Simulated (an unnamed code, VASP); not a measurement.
Two plane-wave programs on Na3Al

```
CELL_PARAMETERS angstrom
0.00718 3.81134 3.79697
3.81134 0.00718 3.79697
3.83299 3.83299 -0.01447
ATOMIC_POSITIONS crystal
Na 0.25022 0.25022 0.24956
Na 0.74978 0.74978 0.75044
Na 0.50000 0.50000 0.50000
Al 0.00000 0.00000 0.00000
```

Alike in both runs: functional PBEsol; k mesh 6 × 6 × 6; occupations methfessel-paxton of order 1, width 0.15 eV; no spin polarisation.

The unnamed code relaxed the structure, and its values are those at the end. VASP's run is a single point on that final structure, the one shown.

|  | VASP | unnamed code |
| --- | --- | --- |
| version | VASP 6.6.1 | unnamed code |
| potentials or method | VASP PAW PBE potentials, release 64 (Na_pv, Al) | plane waves, PAW |
| plane-wave cutoff (eV) | 520 | 463 |
| valence electrons in the cell | 24 | 30 |

```tsv
	VASP	unnamed code	unnamed code less VASP
pressure (GPa)	0.0	0.0	-0.05
```

With one functional, cell and mesh, what is left measures potentials, basis and numerics. The two sets of potentials don't hold the same shells in valence. The unnamed code warned: «symmetry_narrowed_by_cell_relaxation».

Caveats: the PAW data sets were made with another functional, which shifts forces and pressure a little (VASP).

Run times:

|  | unnamed code | VASP |
| --- | --- | --- |
| wall time | 11 s | not given |
| run on | 1 thread | 1 core |
| processor | Intel Xeon 6975P-C (Granite Rapids) | Intel Xeon 6975P-C (Granite Rapids) |
| launch command | `dft run input.yaml --threads 1 --pin off --max-ram 3072MiB --backend cpu --events-out ev --progress --plain --runs-dir out` | `mpirun -np 1 vasp_std > vasp.out` |

Each run was timed once on a host shared with other jobs, which can slow it. The unnamed code's time covers its whole relaxation, of 4 steps. The unnamed code was a development build.
